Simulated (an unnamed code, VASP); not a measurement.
# Cross-check of Te2Au between VASP and the unnamed code

One calculation is typed for both programs; each brings its own data sets and cutoff. How far apart do they land?

Method: plane waves, with VASP 6.6.1 beside it; single point at PBEsol, in the unnamed code.

## Step 1: Starting point

Symmetry: C2/m, No. 12, monoclinic system. Conventional cell: a = 7.195 Å, b = 4.415 Å, c = 5.070 Å, α = 90.00°, β = 90.04°, γ = 90.00°. Nearest to Au lie 6 Te at 2.67 to 2.98 Å. Nearest to Te lie 3 Au at 2.67 to 2.98 Å. Farther neighbours and most contacts between anions are not listed.

## Step 2: VASP: single point, PBEsol

With cell and atoms fixed, the geometry can't cause a difference; cores, projectors, grids and the points listed under the comparison can.

Lines of VASP's logs that name or quote its potential files are left out.

INCAR

```
SYSTEM = Te2Au
PREC = Accurate
ENCUT = 400
EDIFF = 1E-05
NELM = 100
ISMEAR = 0
SIGMA = 0.05
LREAL = .FALSE.
ALGO = Normal
GGA = PS
NBANDS = 17
LASPH = .TRUE.
LORBIT = 11
LWAVE = .FALSE.
LCHARG = .FALSE.
KPAR = 4
```

POSCAR

```
Te2Au
1.0
    3.5973500000     -2.2073000000      0.0000000000
    3.5973500000      2.2073000000      0.0000000000
   -0.0033627501      0.0000000000      5.0702988849
Au Te
1 2
Direct
    0.0000000000      0.0000000000      0.0000000000
    0.3106500000      0.3106500000      0.7116700000
    0.6893500000      0.6893500000      0.2883300000
```

KPOINTS

```
Automatic mesh
0
Gamma
6 6 4
0 0 0
```

Potentials, in the order of the species: Au and Te (PBE family, release 64).

Run with:

```console
> mpirun -np 4 vasp_std
```

Numbers of over 12 decimals in the logs are rounded to 6 here.

What it wrote:

```text
[banner, memory and clock lines left out]
running    4 mpi-ranks, on    1 nodes
 distrk:  each k-point on    1 cores,    4 groups
 distr:  one band on    1 cores,    1 groups

 POSCAR found type information on POSCAR AuTe
 POSCAR found :  2 types and       3 ions
|                                                                             |
|               ----> ADVICE to this user running VASP <----                  |
|                                                                             |
|     You enforced a specific xc type in the INCAR file but a different       |
|     [... a line on the potential file left out ...]
|     I HOPE YOU KNOW WHAT YOU ARE DOING!                                     |
|                                                                             |

 LDA part: xc-table for (Slater+PW92), standard interpolation
 POSCAR, INCAR and KPOINTS ok, starting setup
 FFT: planning ... GRIDC
 FFT: planning ... GRID_SOFT
 FFT: planning ... GRID
 WAVECAR not read
 entering main loop
       N       E                     dE             d eps       ncg     rms          rms(c)
DAV:   1     0.932888097610E+02    0.93289E+02   -0.81360E+03  1614   0.899E+02
DAV:   2    -0.828735045940E+01   -0.10158E+03   -0.99204E+02  2061   0.184E+02
DAV:   3    -0.117655626432E+02   -0.34782E+01   -0.34594E+01  1803   0.354E+01
DAV:   4    -0.118137579258E+02   -0.48195E-01   -0.48182E-01  2269   0.448E+00
DAV:   5    -0.118143538986E+02   -0.59597E-03   -0.59597E-03  1947   0.375E-01    0.130E+01
DAV:   6    -0.112539914994E+02    0.56036E+00   -0.41973E+00  1654   0.193E+01    0.989E+00
DAV:   7    -0.111847774284E+02    0.69214E-01   -0.36781E-01  1647   0.623E+00    0.443E+00
DAV:   8    -0.111765133505E+02    0.82641E-02   -0.47582E-02  1731   0.127E+00    0.112E+00
DAV:   9    -0.111741062084E+02    0.24071E-02   -0.86677E-03  1808   0.933E-01    0.448E-01
DAV:  10    -0.111740419298E+02    0.64279E-04   -0.81835E-04  1836   0.178E-01    0.114E-01
DAV:  11    -0.111740057088E+02    0.36221E-04   -0.11913E-04  1886   0.978E-02    0.377E-02
DAV:  12    -0.111740041826E+02    0.15262E-05   -0.24564E-05  1171   0.389E-02
   1 F= -.11174004E+02 E0= -.11172030E+02  d E =-.394751E-02
```

OUTCAR, selected parts (step 2):

```text
ion  position               nearest neighbor table
   1  0.000  0.000  0.000-   2 2.67   3 2.67   3 2.98   3 2.98   2 2.98   2 2.98
   2  0.311  0.311  0.712-   1 2.67   1 2.98   1 2.98   3 3.20   3 3.20   3 3.47
   3  0.689  0.689  0.288-   1 2.67   1 2.98   1 2.98   2 3.20   2 3.20   2 3.47

  LATTYP: Found a base centered monoclinic cell.
 ALAT       =     7.1947000000
 B/A-ratio  =     0.6135905597
 C/A-ratio  =     0.7047270908
 COS(beta)  =    -0.0006632251

 Subroutine GETGRP returns: Found  4 space group operations
 (whereof  4 operations were pure point group operations)

The static configuration has the point symmetry C_2h.

 Found     47 irreducible k-points:

   k-points           NKPTS =     47   k-points in BZ     NKDIM =     47   number of bands    NBANDS=     17

   dimension x,y,z NGX =    28 NGY =   28 NGZ =   36
   dimension x,y,z NGXF=    56 NGYF=   56 NGZF=   72

   ENCUT  =  400.0 eV  29.40 Ry    5.42 a.u.   6.88  6.88  8.27*2*pi/ulx,y,z

   NELECT =      23.0000    total number of electrons

 k-points in reciprocal lattice and weights: Automatic mesh
   0.00000000  0.00000000  0.00000000       0.007
   0.16666667  0.00000000  0.00000000       0.028
   0.33333333  0.00000000  0.00000000       0.028
   0.50000000 -0.00000000  0.00000000       0.014
   0.16666667  0.16666667  0.00000000       0.014
   0.33333333  0.16666667  0.00000000       0.028
   0.50000000  0.16666667  0.00000000       0.028
  -0.33333333  0.16666667 -0.00000000       0.028
  -0.16666667  0.16666667  0.00000000       0.014
[...]
-0.33333333  0.33333333  0.50000000       0.014
   0.50000000  0.50000000  0.50000000       0.007

 average (electrostatic) potential at core
       1 -66.7031       2 -87.6211       3 -87.6211

 E-fermi :   7.1707

 k-point     1 :       0.0000    0.0000    0.0000
  band No.  band energies     occupation
    ...
      7       2.7803      2.00000
      8       3.6726      2.00000
      9       6.1451      2.00000
     10       6.1899      2.00000
     11       7.1676      1.06939
     12       7.2138      0.22261
     13       8.0042      0.00000
     14       9.7964      0.00000
     15      10.1034      0.00000
     16      11.8719      0.00000
    ...

 k-point     2 :       0.1667    0.0000    0.0000
  band No.  band energies     occupation
    ...
      7       2.7644      2.00000
      8       3.5105      2.00000
      9       4.7338      2.00000
     10       5.4974      2.00000
     11       6.0644      2.00000
     12       8.0609      0.00000
     13       8.5561      0.00000
     14      10.5305      0.00000
     15      10.8524      0.00000
     16      12.1025      0.00000
    ...

 k-point     3 :       0.3333    0.0000    0.0000
  band No.  band energies     occupation
    ...
      7       2.8397      2.00000
      8       3.1919      2.00000
      9       4.2348      2.00000
     10       4.4987      2.00000
     11       4.8238      2.00000
     12       7.2031      0.35956
     13       8.7059      0.00000
     14      10.9406      0.00000
     15      11.7905      0.00000
     16      13.0221      0.00000
    ...

  Total       -0.3771108     -2.1738438     -1.1077109      0.0000000      0.0000000     -0.6559963
  in kB       -7.5036392    -43.2545015    -22.0409046      0.0000000      0.0000000    -13.0528212
  external PRESSURE =     -24.2663484 kB  Pullay stress =       0.0000000 kB

  energy-cutoff  :      400.00
  volume of cell :       80.52
      direct lattice vectors                 reciprocal lattice vectors
     3.597350000 -2.207300000  0.000000000     0.138991202 -0.226521089  0.000092182
     3.597350000  2.207300000  0.000000000     0.138991202  0.226521089  0.000092182
    -0.003362750  0.000000000  5.070298885     0.000000000  0.000000000  0.197227032

 POSITION                                       TOTAL-FORCE (eV/Angst)
 -----------------------------------------------------------------------------------
      0.00000      0.00000      0.00000         0.000000      0.000000      0.000000
      2.23264      0.00000      3.60838         0.188789      0.000000     -0.084723
      4.95870      0.00000      1.46192        -0.188789      0.000000      0.084723
 -----------------------------------------------------------------------------------
    total drift:                               -0.000000      0.000000      0.000000

  FREE ENERGIE OF THE ION-ELECTRON SYSTEM (eV)
  ---------------------------------------------------
  free  energy   TOTEN  =       -11.1740041826 eV

  energy  without entropy=      -11.1700566772  energy(sigma->0) =      -11.17203043

 total charge
# of ion       s       p       d       tot
------------------------------------------
    1        0.613   0.373   8.679   9.665
    2        1.420   1.797   0.053   3.271
    3        1.420   1.797   0.053   3.271
--------------------------------------------------
tot          3.454   3.968   8.785  16.206

[... 3 further parts left out ...]
```

This run has no spin polarisation. Its electron count is odd, so without a moment it is a metal by construction.

## Step 3: unnamed code: single point, PBEsol

The unnamed code runs on its default PAW (the set named soft_2) files.

The same cell, functional, mesh and smearing now go to the unnamed code, which takes its cutoff from its data sets.

input.yaml

```yaml
crystal:
  lattice:
    - [3.59735, -2.2073, 0.0]
    - [3.59735, 2.2073, 0.0]
    - [-0.0033627501, 0.0, 5.0702988849]
  atoms:
    - { symbol: Au, position: [0.0, 0.0, 0.0] }
    - { symbol: Te, position: [0.31065, 0.31065, 0.71167] }
    - { symbol: Te, position: [0.68935, 0.68935, 0.28833] }
hamiltonian:
  xc: pbesol
  pseudopotentials: { kind: paw }
kpoints:
  mp_grid: { grid: [6, 6, 4] }
scf:
  occupations: { method: gaussian, width: 0.05 }
  n_extra_bands: 4
output:
  forces: true
  stress: true
  eigenvalues: true
```

Run with:

```console
> dft run input.yaml --threads 2 --pin off --max-ram 4608MiB --backend cpu --events-out ev --progress --plain --runs-dir out
```

What it wrote:

```text
scf.n_extra_bands = 4 over 26 filled bands (N_el = 51.0): the run solves 30 bands
Engine: dft, aarch64-unknown-linux-gnu
Pseudopotentials: kind: paw
Pseudopotential: Au, paw, valence charge 19, recommended cutoff 420 eV (normal), Au.paw
Pseudopotential: Te, paw, valence charge 16, recommended cutoff 420 eV (normal), Te.paw
Functional definition: PBEsol
  exchange = pbesol_x
  correlation = pbesol_c
Crystal: 3 atoms, lattice volume = 80.521 Å³
Basis set: ecut = 420 eV, 1559 PW (Γ), exchange–correlation on 60×60×72 points (8 copies of the dense FFT grid, shifted against one another)
Bands: 30, of which v1, the nominal top of the filled ones, is band 26 counted from 1 (25 counted from 0)
Symmetry: 4 space group operations
Space group: C2/m (ITA 12), of the structure as read, at distance tolerance 4.3e-5 Å
k-points: 47 of 144
Non-local potential: Au, projectors of the file, l = 0: 3, l = 1: 2, l = 2: 2, l = 3: 1
Non-local potential: Te, projectors of the file, l = 0: 2, l = 1: 2, l = 2: 2, l = 3: 2
PAW form: soft (Blöchl's): semilocal exchange-correlation on the pseudo side does not see the compensation charge
PAW frozen core: Au, regenerated for the run's functional, and the local potential with it (the file was generated under x = pbe(κ = 0.804, μ = 0.219515), c = pbe(β = 0.066725))
PAW frozen core: Te, regenerated for the run's functional, and the local potential with it (the file was generated under x = pbe(κ = 0.804, μ = 0.219515), c = pbe(β = 0.066725))
PAW one-centre angular grid: Au, 590 points (default); XC on 64 Gauss nodes
PAW one-centre angular grid: Te, 590 points (default); XC on 64 Gauss nodes
Initial density: superposition of atomic densities (neutral atoms: chi_scale 0, normalization atom), corrected by the library's trained network
Initial wavefunctions: pseudopotential atomic-orbital guess
Functional: x = pbesol(κ = 0.804, μ = 0.123457), c = pbesol(β = 0.046)
SCF iter   1: F=—  HF=-26810.313882 eV  |F-HF|=—  |Δ(HF+E_count)|=         —  Δρ=3.91e-3  dr2=1.34e-2  ethr=1.77e-3  ⟨swp⟩=6.6  Hψ=6063  notcnv=0
preconditioner: auto → LDOS  [metal: Δε(μ)=0.016 eV  Ē_g=8.606 eV  σ=0.050 eV  W_gap=0.18  n_scr=22 (ndim 8)  ℏωp=19.8 eV  f_vac=0.014  D(μ)=2.81/eV (n_scr^D=22)  β→1.0]
SCF iter   2: F=—  HF=-26810.310985 eV  |F-HF|=—  |Δ(HF+E_count)|=   2.90e-3  Δρ=1.94e-3  dr2=2.51e-3  ethr=2.63e-5  ⟨swp⟩=2.1  Hψ=3091  notcnv=0  defer=16
preconditioner: auto → Kerker (q_TF=auto, 2.528 Å⁻¹)  [metal: Δε(μ)=0.011 eV  Ē_g=8.629 eV  σ=0.050 eV  W_gap=0.12  n_scr=22 (ndim 8)  ℏωp=19.8 eV  f_vac=0.010  D(μ)=3.01/eV (n_scr^D=22)  β→0.5]
SCF iter   3: F=—  HF=-26810.309939 eV  |F-HF|=—  |Δ(HF+E_count)|=   1.05e-3  Δρ=5.55e-4  dr2=2.78e-4  ethr=4.92e-6  ⟨swp⟩=2.1  Hψ=2412  notcnv=0  defer=16
SCF iter   4: F=—  HF=-26810.309961 eV  |F-HF|=—  |Δ(HF+E_count)|=   2.26e-5  Δρ=1.41e-4  dr2=2.56e-5  ethr=5.44e-7  ⟨swp⟩=2.7  Hψ=2448  notcnv=0  defer=16
SCF iter   5: F=—  HF=-26810.309967 eV  |F-HF|=—  |Δ(HF+E_count)|=   5.24e-6  Δρ=4.08e-5  dr2=2.14e-6  ethr=5.01e-8  ⟨swp⟩=2.6  Hψ=2048  notcnv=0  defer=16
SCF iter   6: F=—  HF=-26810.309967 eV  |F-HF|=—  |Δ(HF+E_count)|=   5.73e-7  Δρ=1.57e-5  dr2=3.44e-7  ethr=4.20e-9  ⟨swp⟩=2.0  Hψ=1937  notcnv=0  defer=16
SCF iter   7: F=-26810.309967 eV  HF=-26810.309967 eV  |F-HF|=3.06e-8  |Δ(HF+E_count)|=   5.44e-9  Δρ=6.74e-6  dr2=6.18e-8  ethr=1.96e-10  ⟨swp⟩=7.3  Hψ=6138  notcnv=0
SCF 1 converged in 7 iterations: F = -26810.309967 eV  dr2 = 6.18e-8
  greatest PAW one-centre occupation: 1.001 electrons in one spin orbital (limit 2), on the Au atom at site 0 (counted from 0), in its partial waves of l = 0
SCF converged after 7 iterations
Free energy (F): -26810.309967 eV
Harris-Foulkes:  -26810.309967 eV  (|F-HF|=3.06e-8)
Internal energy: -26810.306285 eV  (E = F + TS)
E sigma→0 (E₀):  -26810.308126 eV
Entropy (-TS):   -0.003682 eV (-1.227 meV/atom)
Fermi energy:    11.901993 eV
--- Per-component energies (eV) ---
  E_band       = -814.416946
  E_kinetic    = 965.115321
  E_local      = -4727.514026  (includes V_loc(G=0)·N_el)
  E_nonlocal   = -539.748449
  E_hartree    = 2546.871769
  E_xc         = -473.285580
  E_vxc        = -482.868821  (∫ρ·V_xc dr)
  E_paw        = -18734.334061  (= ΣΔE_a)
  E_vpaw       = -1123.137416  (= ΣTr[D̂ρ^β])
  E_aug_tail   = 0.001049  (compensation charges beyond the density's cutoff)
  E_ewald      = -5848.471418
  E_core_change = 1.059109  (= ΣΔE_core)
  E_smearing   = -0.003682  (= −TS)
  E_closure    = 0.000000  (closes the sum)
  Σ components = -26810.309967   (vs F -26810.309967, Δ=0.00e0)
--- Forces (eV/Å), atoms counted from 1 ---
  atom   1  Au     0.00000000     0.00000000     0.00000000
  atom   2  Te     0.19294365     0.00000000    -0.08278840
  atom   3  Te    -0.19294365    -0.00000000     0.08278840
  max |Σ_I F_I| component: 1.39e-17 eV/Å
--- Stress (GPa, compression-positive) ---
       -0.690360      -0.000000      -1.307829
       -0.000000      -4.266886       0.000000
       -1.307829       0.000000      -2.147466
  P = ⅓ Tr σ = -2.3682 GPa (-23.682 kbar)
--- Band table (eV; the first three rows and the last of 47) ---
  k-point 0: bands = [... 22 lower, 10.8807, 10.9209, 11.8915, 11.9445, 12.7269, 14.5388, 14.8452, 16.6313]
  k-point 1: bands = [... 22 lower, 10.3195, 10.6872, 11.5106, 12.5332, 12.5834, 14.6537, 15.9360, 16.4137]
  k-point 2: bands = [... 22 lower, 9.8263, 9.9365, 10.5334, 13.0299, 13.0523, 15.8021, 16.2575, 16.2723]
  k-point 46: bands = [... 22 lower, 7.9892, 9.9552, 10.4919, 10.5100, 11.6105, 16.3876, 17.2671, 19.1868]
```

Run time: 5.8 s. Hardware: 2 threads of Arm Neoverse N1, shared host; peak memory 0.4 GiB; 11 s of CPU time.

The column dr2 measures how far the density is from self-consistency, as an energy; F and HF (Harris–Foulkes) agree once it is small.

The run ends at a pressure of -2.37 GPa, with forces up to 0.21 eV/Å.

## Step 4: Differences

Known differences besides the potentials themselves: the data sets hold 51 valence electrons in the unnamed code (default PAW (the set named soft_2) files) and 23 in VASP; the cutoff is 420 eV in the unnamed code and 400 eV in VASP; the unnamed code makes its cores anew for this functional, VASP keeps those of its PBE data sets. Total energies have different zeros and are not compared.

The two programs side by side:

| quantity | unnamed code | VASP | difference |
| --- | --- | --- | --- |
| pressure (GPa) | -2.37 | -2.43 | +0.06 |

Forces (eV/Å; atoms numbered as in POSCAR):

| atom | unnamed code x, y, z | VASP x, y, z |
| --- | --- | --- |
| Au1 | 0.000, 0.000, 0.000 | 0.000, 0.000, 0.000 |
| Te2 | 0.193, 0.000, -0.083 | 0.189, 0.000, -0.085 |
| Te3 | -0.193, 0.000, 0.083 | -0.189, 0.000, 0.085 |

The forces differ by 2.2 meV/Å r.m.s., which is 2.2 % of the r.m.s. force of 0.10 eV/Å (both taken over all components). The unnamed code's pressure holds a Pulay correction of 0.03 GPa; VASP's holds none.

## Step 5: Outcome

```json
{"r.m.s. force difference (single point, PBEsol)": "2.2 meV/Å"}
```

**Reading.** The r.m.s. force difference is 2.2 meV/Å (single point, PBEsol), within the 12 meV/Å picked in this series as the mark of a large difference. Such differences can come from data sets, numerical settings and the points named under the comparisons, not from the functional's error against experiment.

[Lines on the potential files, build, host, timing and source positions are cut from VASP's logs without a mark.]

[Logs are printed without paths, hosts, clocks, repeated set-up lines and the standing remarks that a program may print on its own settings, such as how far it seeks lower states.]

[Hosts, paths, dates, database ids (printed as entryN), source tags and the programs' standing remarks are cut or masked in the printed files.]
